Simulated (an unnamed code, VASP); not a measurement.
**BaO: VASP beside the unnamed code**

Wanted: the spread between two codes on one cell, functional and k mesh. The cell comes out of the VASP series on this material, whose earlier steps may have relaxed, scaled or displaced it; both programs get it as it stands.

Calculated with the unnamed code; plane waves, with VASP 6.6.1 beside it; relaxation of cell and atoms at LDA.

**1. The structure**

It takes space group Fm-3m (No. 225, cubic). Conventional cell: a = 5.480 Å, b = 5.480 Å, c = 5.480 Å, α = 90.00°, β = 90.00°, γ = 90.00°. Nearest to Ba lie 6 O at 2.74 Å. Nearest to O lie 6 Ba at 2.74 Å. Farther neighbours and most contacts between anions are not listed.

Structure file:

```cif
data_structure
_symmetry_space_group_name_H-M 'Fm-3m'
_symmetry_Int_Tables_number 225
_cell_length_a 5.4802
_cell_length_b 5.4802
_cell_length_c 5.4802
_cell_angle_alpha 90.000
_cell_angle_beta 90.000
_cell_angle_gamma 90.000
_cell_volume 164.59
loop_
_atom_site_label
_atom_site_type_symbol
_atom_site_symmetry_multiplicity
_atom_site_Wyckoff_symbol
_atom_site_fract_x
_atom_site_fract_y
_atom_site_fract_z
_atom_site_occupancy
Ba1 Ba 4 a 0.00000 0.00000 0.00000 1
O1 O 4 b 0.50000 0.00000 0.00000 1
```

**2. VASP: relaxation of cell and atoms, LDA**

The relaxed volume is the usual yardstick between codes: its relative difference is about their pressure difference at one cell divided by the bulk modulus.

Lines of VASP's logs that name or quote its potential files are left out.

Contents of INCAR:

```
SYSTEM = BaO
PREC = Accurate
ENCUT = 520
EDIFF = 1E-06
NELM = 100
ISMEAR = 0
SIGMA = 0.03
LREAL = .FALSE.
ALGO = Normal
GGA = CA
NBANDS = 14
LORBIT = 11
LWAVE = .FALSE.
LCHARG = .FALSE.
KPAR = 4
IBRION = 2
NSW = 50
ISIF = 3
EDIFFG = -0.006
```

Contents of POSCAR:

```
BaO
1.0
    0.0000000000      2.7401210169      2.7401210169
    2.7401210169      0.0000000000      2.7401210169
    2.7401210169      2.7401210169      0.0000000000
Ba O
1 1
Direct
    0.0000000000      0.0000000000      0.0000000000
    0.5000000000      0.5000000000      0.5000000000
```

Contents of KPOINTS:

```
Automatic mesh
0
Gamma
6 6 6
0 0 0
```

The projector-augmented-wave data sets are Ba_sv and O (LDA family, release 64).

Run with:

```console
$ mpirun -np 4 vasp_std
```

Numbers of over 12 decimals in the logs are rounded to 6 here.

Log:

```text
[banner, memory and clock lines left out]
running    4 mpi-ranks, on    1 nodes
 distrk:  each k-point on    1 cores,    4 groups
 distr:  one band on    1 cores,    1 groups

 POSCAR found type information on POSCAR BaO
 POSCAR found :  2 types and       2 ions
 LDA part: xc-table for (Slater(with rela. corr.)+CA(PZ))
 , standard interpolation
 POSCAR, INCAR and KPOINTS ok, starting setup
 FFT: planning ... GRIDC
 FFT: planning ... GRID_SOFT
 FFT: planning ... GRID
 WAVECAR not read
 entering main loop
       N       E                     dE             d eps       ncg     rms          rms(c)
DAV:   1     0.744124686851E+02    0.74412E+02   -0.80265E+03   448   0.107E+03
DAV:   2    -0.120604865227E+02   -0.86473E+02   -0.77256E+02   638   0.205E+02
DAV:   3    -0.156485490773E+02   -0.35881E+01   -0.35676E+01   544   0.413E+01
DAV:   4    -0.156931264974E+02   -0.44577E-01   -0.44565E-01   554   0.486E+00
DAV:   5    -0.156946883467E+02   -0.15618E-02   -0.15561E-02   548   0.624E-01    0.954E+00
DAV:   6    -0.134388625298E+02    0.22558E+01   -0.90913E+00   454   0.235E+01    0.654E+00
DAV:   7    -0.131728949870E+02    0.26597E+00   -0.77255E-01   528   0.689E+00    0.230E+00
DAV:   8    -0.131115340747E+02    0.61361E-01   -0.10714E-01   502   0.311E+00    0.606E-01
DAV:   9    -0.131105444881E+02    0.98959E-03   -0.92048E-03   550   0.803E-01    0.196E-01
DAV:  10    -0.131106394051E+02   -0.94917E-04   -0.12511E-03   466   0.308E-01    0.640E-02
DAV:  11    -0.131105913856E+02    0.48020E-04   -0.18446E-04   484   0.136E-01    0.306E-02
DAV:  12    -0.131105848694E+02    0.65162E-05   -0.92270E-06   516   0.292E-02    0.149E-03
DAV:  13    -0.131105848775E+02   -0.81370E-08   -0.39860E-07   284   0.524E-03
   1 F= -.13110585E+02 E0= -.13110585E+02  d E =-.131106E+02
 curvature:   0.00 expect dE= 0.000E+00 dE for cont linesearch  0.000E+00
 trial: gam= 0.00000 g(F)=  0.230E-60 g(S)=  0.151E-06 ort = 0.000E+00 (trialstep = 0.100E+01)
 search vector abs. value=  0.151E-06
 reached required accuracy - stopping structural energy minimisation
```

From OUTCAR (step 2):

```text
ion  position               nearest neighbor table
   1  0.000  0.000  0.000-   2 2.74   2 2.74   2 2.74   2 2.74   2 2.74   2 2.74
   2  0.500  0.500  0.500-   1 2.74   1 2.74   1 2.74   1 2.74   1 2.74   1 2.74

  LATTYP: Found a face centered cubic cell.
 ALAT       =     5.4802420338

 Subroutine GETGRP returns: Found 48 space group operations
 (whereof 48 operations were pure point group operations)

The static configuration has the point symmetry O_h .

 Found     16 irreducible k-points:

   k-points           NKPTS =     16   k-points in BZ     NKDIM =     16   number of bands    NBANDS=     14

   dimension x,y,z NGX =    30 NGY =   30 NGZ =   30
   dimension x,y,z NGXF=    60 NGYF=   60 NGZF=   60

   ENCUT  =  520.0 eV  38.22 Ry    6.18 a.u.   7.21  7.21  7.21*2*pi/ulx,y,z

   NELECT =      16.0000    total number of electrons

 k-points in reciprocal lattice and weights: Automatic mesh
   0.00000000  0.00000000  0.00000000       0.005
   0.16666667  0.00000000  0.00000000       0.037
   0.33333333  0.00000000  0.00000000       0.037
   0.50000000  0.00000000  0.00000000       0.019
   0.16666667  0.16666667  0.00000000       0.028
   0.33333333  0.16666667  0.00000000       0.111
   0.50000000  0.16666667  0.00000000       0.111
  -0.33333333  0.16666667  0.00000000       0.111
  -0.16666667  0.16666667  0.00000000       0.056
[...]
-0.33333333  0.33333333  0.16666667       0.111
  -0.33333333  0.50000000  0.16666667       0.056

 average (electrostatic) potential at core
       1 -34.9483       2 -71.8631

 E-fermi :   1.9474

 k-point     1 :       0.0000    0.0000    0.0000
  band No.  band energies     occupation
    ...
      4      -8.4400      2.00000
      5      -8.4400      2.00000
      6       1.3189      2.00000
      7       1.3189      2.00000
      8       1.3189      2.00000
      9       5.2263      0.00000
     10       6.3439      0.00000
     11       6.3439      0.00000
     12       6.3439      0.00000
     13       8.7410      0.00000
    ...

 k-point     2 :       0.1667    0.0000    0.0000
  band No.  band energies     occupation
    ...
      4      -8.4741      2.00000
      5      -8.4741      2.00000
      6       0.7404      2.00000
      7       0.9596      2.00000
      8       0.9596      2.00000
      9       6.0543      0.00000
     10       6.4550      0.00000
     11       6.8771      0.00000
     12       6.8771      0.00000
     13       9.4673      0.00000
    ...

 k-point     3 :       0.3333    0.0000    0.0000
  band No.  band energies     occupation
    ...
      4      -8.5396      2.00000
      5      -8.5396      2.00000
      6      -0.0987      2.00000
      7       0.3591      2.00000
      8       0.3591      2.00000
      9       6.2852      0.00000
     10       8.1702      0.00000
     11       8.1702      0.00000
     12       8.6701      0.00000
     13      11.0819      0.00000
    ...

  Total        0.0014459      0.0014459      0.0014459     -0.0000000     -0.0000000      0.0000000
  in kB        0.0563013      0.0563013      0.0563013     -0.0000000     -0.0000000      0.0000000
  external PRESSURE =       0.0563013 kB  Pullay stress =       0.0000000 kB

  energy-cutoff  :      520.00
  volume of cell :       41.15
      direct lattice vectors                 reciprocal lattice vectors
     0.000000000  2.740121017  2.740121017    -0.182473693  0.182473693  0.182473693
     2.740121017  0.000000000  2.740121017     0.182473693 -0.182473693  0.182473693
     2.740121017  2.740121017  0.000000000     0.182473693  0.182473693 -0.182473693

 POSITION                                       TOTAL-FORCE (eV/Angst)
 -----------------------------------------------------------------------------------
      0.00000      0.00000      0.00000         0.000000      0.000000     -0.000000
      2.74012      2.74012      2.74012        -0.000000     -0.000000      0.000000
 -----------------------------------------------------------------------------------
    total drift:                                0.000000      0.000000      0.000000

  FREE ENERGIE OF THE ION-ELECTRON SYSTEM (eV)
  ---------------------------------------------------
  free  energy   TOTEN  =       -13.1105848775 eV

  energy  without entropy=      -13.1105848775  energy(sigma->0) =      -13.11058488

 reached required accuracy - stopping structural energy minimisation

 total charge
# of ion       s       p       d       tot
------------------------------------------
    1        2.018   5.615   0.362   7.995
    2        1.549   3.369   0.000   4.918
--------------------------------------------------
tot          3.567   8.984   0.362  12.913

[... 3 further parts left out ...]
```

CONTCAR:

```
BaO
   1.00000000000000
     0.0000000000000000    2.7401210168999999    2.7401210168999999
     2.7401210168999999    0.0000000000000000    2.7401210168999999
     2.7401210168999999    2.7401210168999999    0.0000000000000000
  Ba              O
     1     1
Direct
     0.0000000000000000    0.0000000000000000    0.0000000000000000
     0.5000000000000000    0.5000000000000000    0.5000000000000000
```

Harder data sets than Ba_sv exist (the GW ones), and pressures, volumes and forces can shift noticeably with them.

**3. The unnamed code: relaxation of cell and atoms, LDA**

The unnamed code runs on its default PAW (the set named soft_2) files.

The same cell, functional (in two slightly different forms), mesh and smearing now go to the unnamed code, which takes its cutoff from its data sets.

Contents of input.yaml:

```yaml
crystal:
  lattice:
    - [0.0, 2.7401210169, 2.7401210169]
    - [2.7401210169, 0.0, 2.7401210169]
    - [2.7401210169, 2.7401210169, 0.0]
  atoms:
    - { symbol: Ba, position: [0.0, 0.0, 0.0] }
    - { symbol: O, position: [0.5, 0.5, 0.5] }
hamiltonian:
  xc: lda
  pseudopotentials: { kind: paw }
kpoints:
  mp_grid: { grid: [6, 6, 6] }
scf:
  occupations: { method: gaussian, width: 0.03 }
relax:
  f_tol: 0.01
  max_steps: 60
  cell: { stress_tol: 0.05 }
output:
  forces: true
  stress: true
```

Run with:

```console
$ dft run input.yaml --threads 4 --pin off --max-ram 9216MiB --backend cpu --events-out ev --progress --plain --runs-dir out
```

Log:

```text
Engine: dft, aarch64-unknown-linux-gnu
Pseudopotentials: kind: paw
Pseudopotential: Ba, paw, valence charge 10, recommended cutoff 420 eV (normal), Ba.paw
Pseudopotential: O, paw, valence charge 6, recommended cutoff 420 eV (normal), O.paw
Functional definition: SPW92
  exchange = slater_x
  correlation = pw_c
Crystal: 2 atoms, lattice volume = 41.147 Å³
Basis set: ecut = 420 eV, 821 PW (Γ)
Bands: 12, of which v1, the nominal top of the filled ones, is band 8 counted from 1 (7 counted from 0)
Symmetry: 48 space group operations
Space group: Fm-3m (ITA 225), of the structure as read, at distance tolerance 3.5e-5 Å
k-points: 16 of 216
Non-local potential: Ba, projectors of the file, l = 0: 3, l = 1: 2, l = 2: 2, l = 3: 2
Non-local potential: O, projectors of the file, l = 0: 2, l = 1: 2, l = 2: 1
PAW form: soft (Blöchl's): semilocal exchange-correlation on the pseudo side does not see the compensation charge
PAW frozen core: Ba, regenerated for the run's functional, and the local potential with it (the file was generated under x = pbe(κ = 0.804, μ = 0.219515), c = pbe(β = 0.066725))
PAW frozen core: O, regenerated for the run's functional, and the local potential with it (the file was generated under x = pbe(κ = 0.804, μ = 0.219515), c = pbe(β = 0.066725))
PAW one-centre angular grid: Ba, 194 points (default); XC on 64 Gauss nodes
PAW one-centre angular grid: O, 110 points (default); XC on 64 Gauss nodes
Initial density: superposition of atomic densities (neutral atoms: chi_scale 0, normalization atom), corrected by the library's trained network
Initial wavefunctions: pseudopotential atomic-orbital guess
Functional: x = slater, c = lda
SCF iter   1: F=—  HF=-6337.615818 eV  |F-HF|=—  |Δ(HF+E_count)|=         —  Δρ=1.45e-2  dr2=9.48e-2  ethr=1.77e-3  ⟨swp⟩=8.6  Hψ=1588  notcnv=0
preconditioner: auto → none  [insulator: Δε(μ)=1.536 eV  Ē_g=13.128 eV  σ=0.030 eV  W_gap=1.00  n_scr=14 (ndim 8)  ℏωp=21.7 eV  f_vac=0.000  D(μ)=0.00/eV (n_scr^D=0)  ε∞_Penn≈3.7]
SCF iter   2: F=—  HF=-6337.595449 eV  |F-HF|=—  |Δ(HF+E_count)|=   2.04e-2  Δρ=2.98e-3  dr2=4.17e-3  ethr=5.92e-4  ⟨swp⟩=2.5  Hψ=414  notcnv=0
SCF iter   3: F=—  HF=-6337.594692 eV  |F-HF|=—  |Δ(HF+E_count)|=   7.58e-4  Δρ=8.07e-4  dr2=1.04e-4  ethr=2.61e-5  ⟨swp⟩=2.0  Hψ=269  notcnv=0
SCF iter   4: F=—  HF=-6337.594663 eV  |F-HF|=—  |Δ(HF+E_count)|=   2.91e-5  Δρ=1.80e-4  dr2=1.19e-5  ethr=6.49e-7  ⟨swp⟩=2.0  Hψ=245  notcnv=0
SCF iter   5: F=—  HF=-6337.594659 eV  |F-HF|=—  |Δ(HF+E_count)|=   3.33e-6  Δρ=1.00e-5  dr2=2.60e-8  ethr=7.41e-8  ⟨swp⟩=2.0  Hψ=244  notcnv=0
SCF iter   6: F=-6337.594659 eV  HF=-6337.594659 eV  |F-HF|=1.29e-8  |Δ(HF+E_count)|=   9.54e-9  Δρ=5.98e-6  dr2=1.45e-8  ethr=1.62e-10  ⟨swp⟩=2.5  Hψ=723  notcnv=0
SCF 1 converged in 6 iterations: F = -6337.594659 eV  dr2 = 1.45e-8
  greatest PAW one-centre occupation: 0.956 electrons in one spin orbital (limit 2), on the Ba atom at site 0 (counted from 0), in its partial waves of l = 0
relax step   1: F+E_penalty+E_count = -6337.59465940 eV  Δ(F+E_penalty+E_count) = +0.000e0 eV  max|allowed force component| = 7.514e-29 eV/Å  Δτ_max = 0.0000 Å  P = -2.065 GPa  Ω = 41.147 Å³  (6 SCF iters, dr2 threshold 1.00e-7 eV, accepted)
[...]
relax step   2: F+E_penalty+E_count = -6337.57721438 eV  Δ(F+E_penalty+E_count) = +1.745e-2 eV  max|allowed force component| = 8.037e-30 eV/Å  Δτ_max = 0.0000 Å  P = +5.221 GPa  Ω = 38.102 Å³  energy of the carried Pulay correction = +7.987e-3 eV  (6 SCF iters, dr2 threshold 2.00e-7 eV, rejected (line search))
[...]
relax step   3: F+E_penalty+E_count = -6337.60346535 eV  Δ(F+E_penalty+E_count) = -8.806e-3 eV  max|allowed force component| = 7.494e-30 eV/Å  Δτ_max = 0.0000 Å  P = -0.177 GPa  Ω = 40.236 Å³  energy of the carried Pulay correction = +2.328e-3 eV  (6 SCF iters, accepted)
[...]
relax step   4: F+E_penalty+E_count = -6337.60372514 eV  Δ(F+E_penalty+E_count) = -2.598e-4 eV  max|allowed force component| = 5.174e-29 eV/Å  Δτ_max = 0.0000 Å  P = +0.007 GPa  Ω = 40.153 Å³  energy of the carried Pulay correction = +2.543e-3 eV  (6 SCF iters, dr2 threshold 7.83e-8 eV, accepted)
[...]
relax step   5: F+E_penalty+E_count = -6337.60152751 eV  Δ(F+E_penalty+E_count) = +2.198e-3 eV  max|allowed force component| = 3.681e-29 eV/Å  Δτ_max = 0.0000 Å  P = -0.087 GPa  Ω = 40.153 Å³  stress off target by 8.70e-2 GPa  SCF on the basis re-selected at this cell (its energy is not comparable with the rows above)  (6 SCF iters)
[...]
relax step   6: F+E_penalty+E_count = -6337.60163641 eV  Δ(F+E_penalty+E_count) = -1.089e-4 eV  max|allowed force component| = 8.809e-30 eV/Å  Δτ_max = 0.0000 Å  P = -0.003 GPa  Ω = 40.114 Å³  energy of the carried Pulay correction = +9.812e-5 eV  (7 SCF iters, dr2 threshold 1.89e-8 eV, accepted)
[...]
relax step   7: F+E_penalty+E_count = -6337.60163641 eV  Δ(F+E_penalty+E_count) = +1.182e-11 eV  max|allowed force component| = 4.602e-30 eV/Å  Δτ_max = 0.0000 Å  P = -0.005 GPa  Ω = 40.114 Å³  stress off target by 4.91e-3 GPa  SCF on the basis re-selected at this cell (its energy is not comparable with the rows above)  (8 SCF iters)
basis re-selected at this cell: Δ(F+E_penalty+E_count) = +1.182e-11 eV, ΔP = -0.002 GPa vs the last step (what re-selecting the basis moved, of the pressure what is left beyond the Pulay correction that the steps carried, after the strain that the cell walked since its last selection, with what the two solves' SCF thresholds leave and, on support functions, any second-order correction that the steps lacked; it is no  [...]
SCF converged after 8 iterations
Free energy (F): -6337.601636 eV
Harris-Foulkes:  -6337.601636 eV  (|F-HF|=1.64e-11)
Internal energy: -6337.601636 eV  (E = F + TS)
E sigma→0 (E₀):  -6337.601636 eV
Fermi energy:    9.857581 eV
--- Per-component energies (eV) ---
  E_band       = -8.008254
  E_kinetic    = 345.207333
  E_local      = -539.234568  (includes V_loc(G=0)·N_el)
  E_nonlocal   = 110.215163
  E_hartree    = 191.387945
  E_xc         = -241.652183
  E_vxc        = -232.006619  (∫ρ·V_xc dr)
  E_paw        = -5204.479116  (= ΣΔE_a)
  E_vpaw       = -74.967968  (= ΣTr[D̂ρ^β])
  E_aug_tail   = 0.002454  (compensation charges beyond the density's cutoff)
  E_ewald      = -999.428103
  E_core_change = 0.379437  (= ΣΔE_core)
  E_smearing   = -0.000000  (= −TS)
  E_closure    = 0.000000  (closes the sum)
  Σ components = -6337.601636   (vs F -6337.601636, Δ=0.00e0)
--- Forces (eV/Å), atoms counted from 1 ---
  atom   1  Ba     0.00000000    -0.00000000     0.00000000
  atom   2  O      0.00000000     0.00000000    -0.00000000
  max |Σ_I F_I| component: 9.73e-30 eV/Å
--- Stress (GPa, compression-positive) ---
       -0.004910      -0.000000      -0.000000
       -0.000000      -0.004910      -0.000000
       -0.000000      -0.000000      -0.004910
  P = ⅓ Tr σ = -0.0049 GPa (-0.049 kbar)
--- Relaxed structure (5 steps of the walk, 4 accepted, 2 SCFs on fresh bases) ---
  F+E_penalty+E_count = -6337.60163641 eV   max|allowed force component| = 4.602e-30 eV/Å   (the final SCF, on the basis selected at the relaxed cell)
  cell:  # Å, volume = 40.1143 Å³
    - [0, 2.717000, 2.717000]
    - [2.717000, 0, 2.717000]
    - [2.717000, 2.717000, 0]
  atoms:
    - { symbol: Ba, position: [0, 0, 0] }
    - { symbol: O, position: [0.5, 0.5, 0.5] }
```

The job ended after 1.9 s (4 threads of Arm Neoverse V1, shared host; peak memory 0.29 GiB; 5.3 s of CPU time).

**4. Comparison**

Known differences besides the PAW data sets themselves: the two LDA forms differ slightly; both relaxations stop at a tolerance, which leaves soft axes loose, and VASP keeps its plane-wave basis; the cutoff is 420 eV in the unnamed code and 520 eV in VASP; the unnamed code makes its cores anew for this functional, VASP keeps those of its LDA data sets; the unnamed code adds a Pulay correction to the stress that steers its cell, VASP none. Total energies have different zeros and are not compared.

The two programs side by side:

| quantity | unnamed code | VASP | difference |
| --- | --- | --- | --- |
| volume (Å³) | 40.11 | 41.15 | -2.51 % |
| edge a after relaxation, in the typed setting (Å) | 3.842 | 3.875 | -0.84 % |

The walks stopped with 0.00 GPa left in the unnamed code and 0.01 GPa in VASP; each walk ends within a tolerance, so the volume difference is uncertain by about these residues over the bulk modulus, most in soft cells.

A further unnamed-code single point at VASP's end cell gives -2.06 GPa where VASP has 0.01 GPa.

**5. Outcome**

* difference in volume (relaxation of cell and atoms, LDA): -2.5 %

**Reading.** The difference in volume is -2.5 % (relaxation of cell and atoms, LDA), beyond the 1.2 % picked in this series as the mark of a large difference, as far as the stopping tolerances let one tell. A pressure difference of -2.07 GPa at VASP's end cell goes with -2.5 % of volume. How closely two codes agree says nothing of how well the functional describes the real material.

[Lines on the potential files, build, host, timing and source positions are cut from VASP's logs without a mark.]

[Logs are printed without paths, hosts, clocks, repeated set-up lines and the standing remarks that a program may print on its own settings, such as how far it seeks lower states.]

[Hosts, paths, dates, database ids (printed as entryN), source tags and the programs' standing remarks are cut or masked in the printed files.]
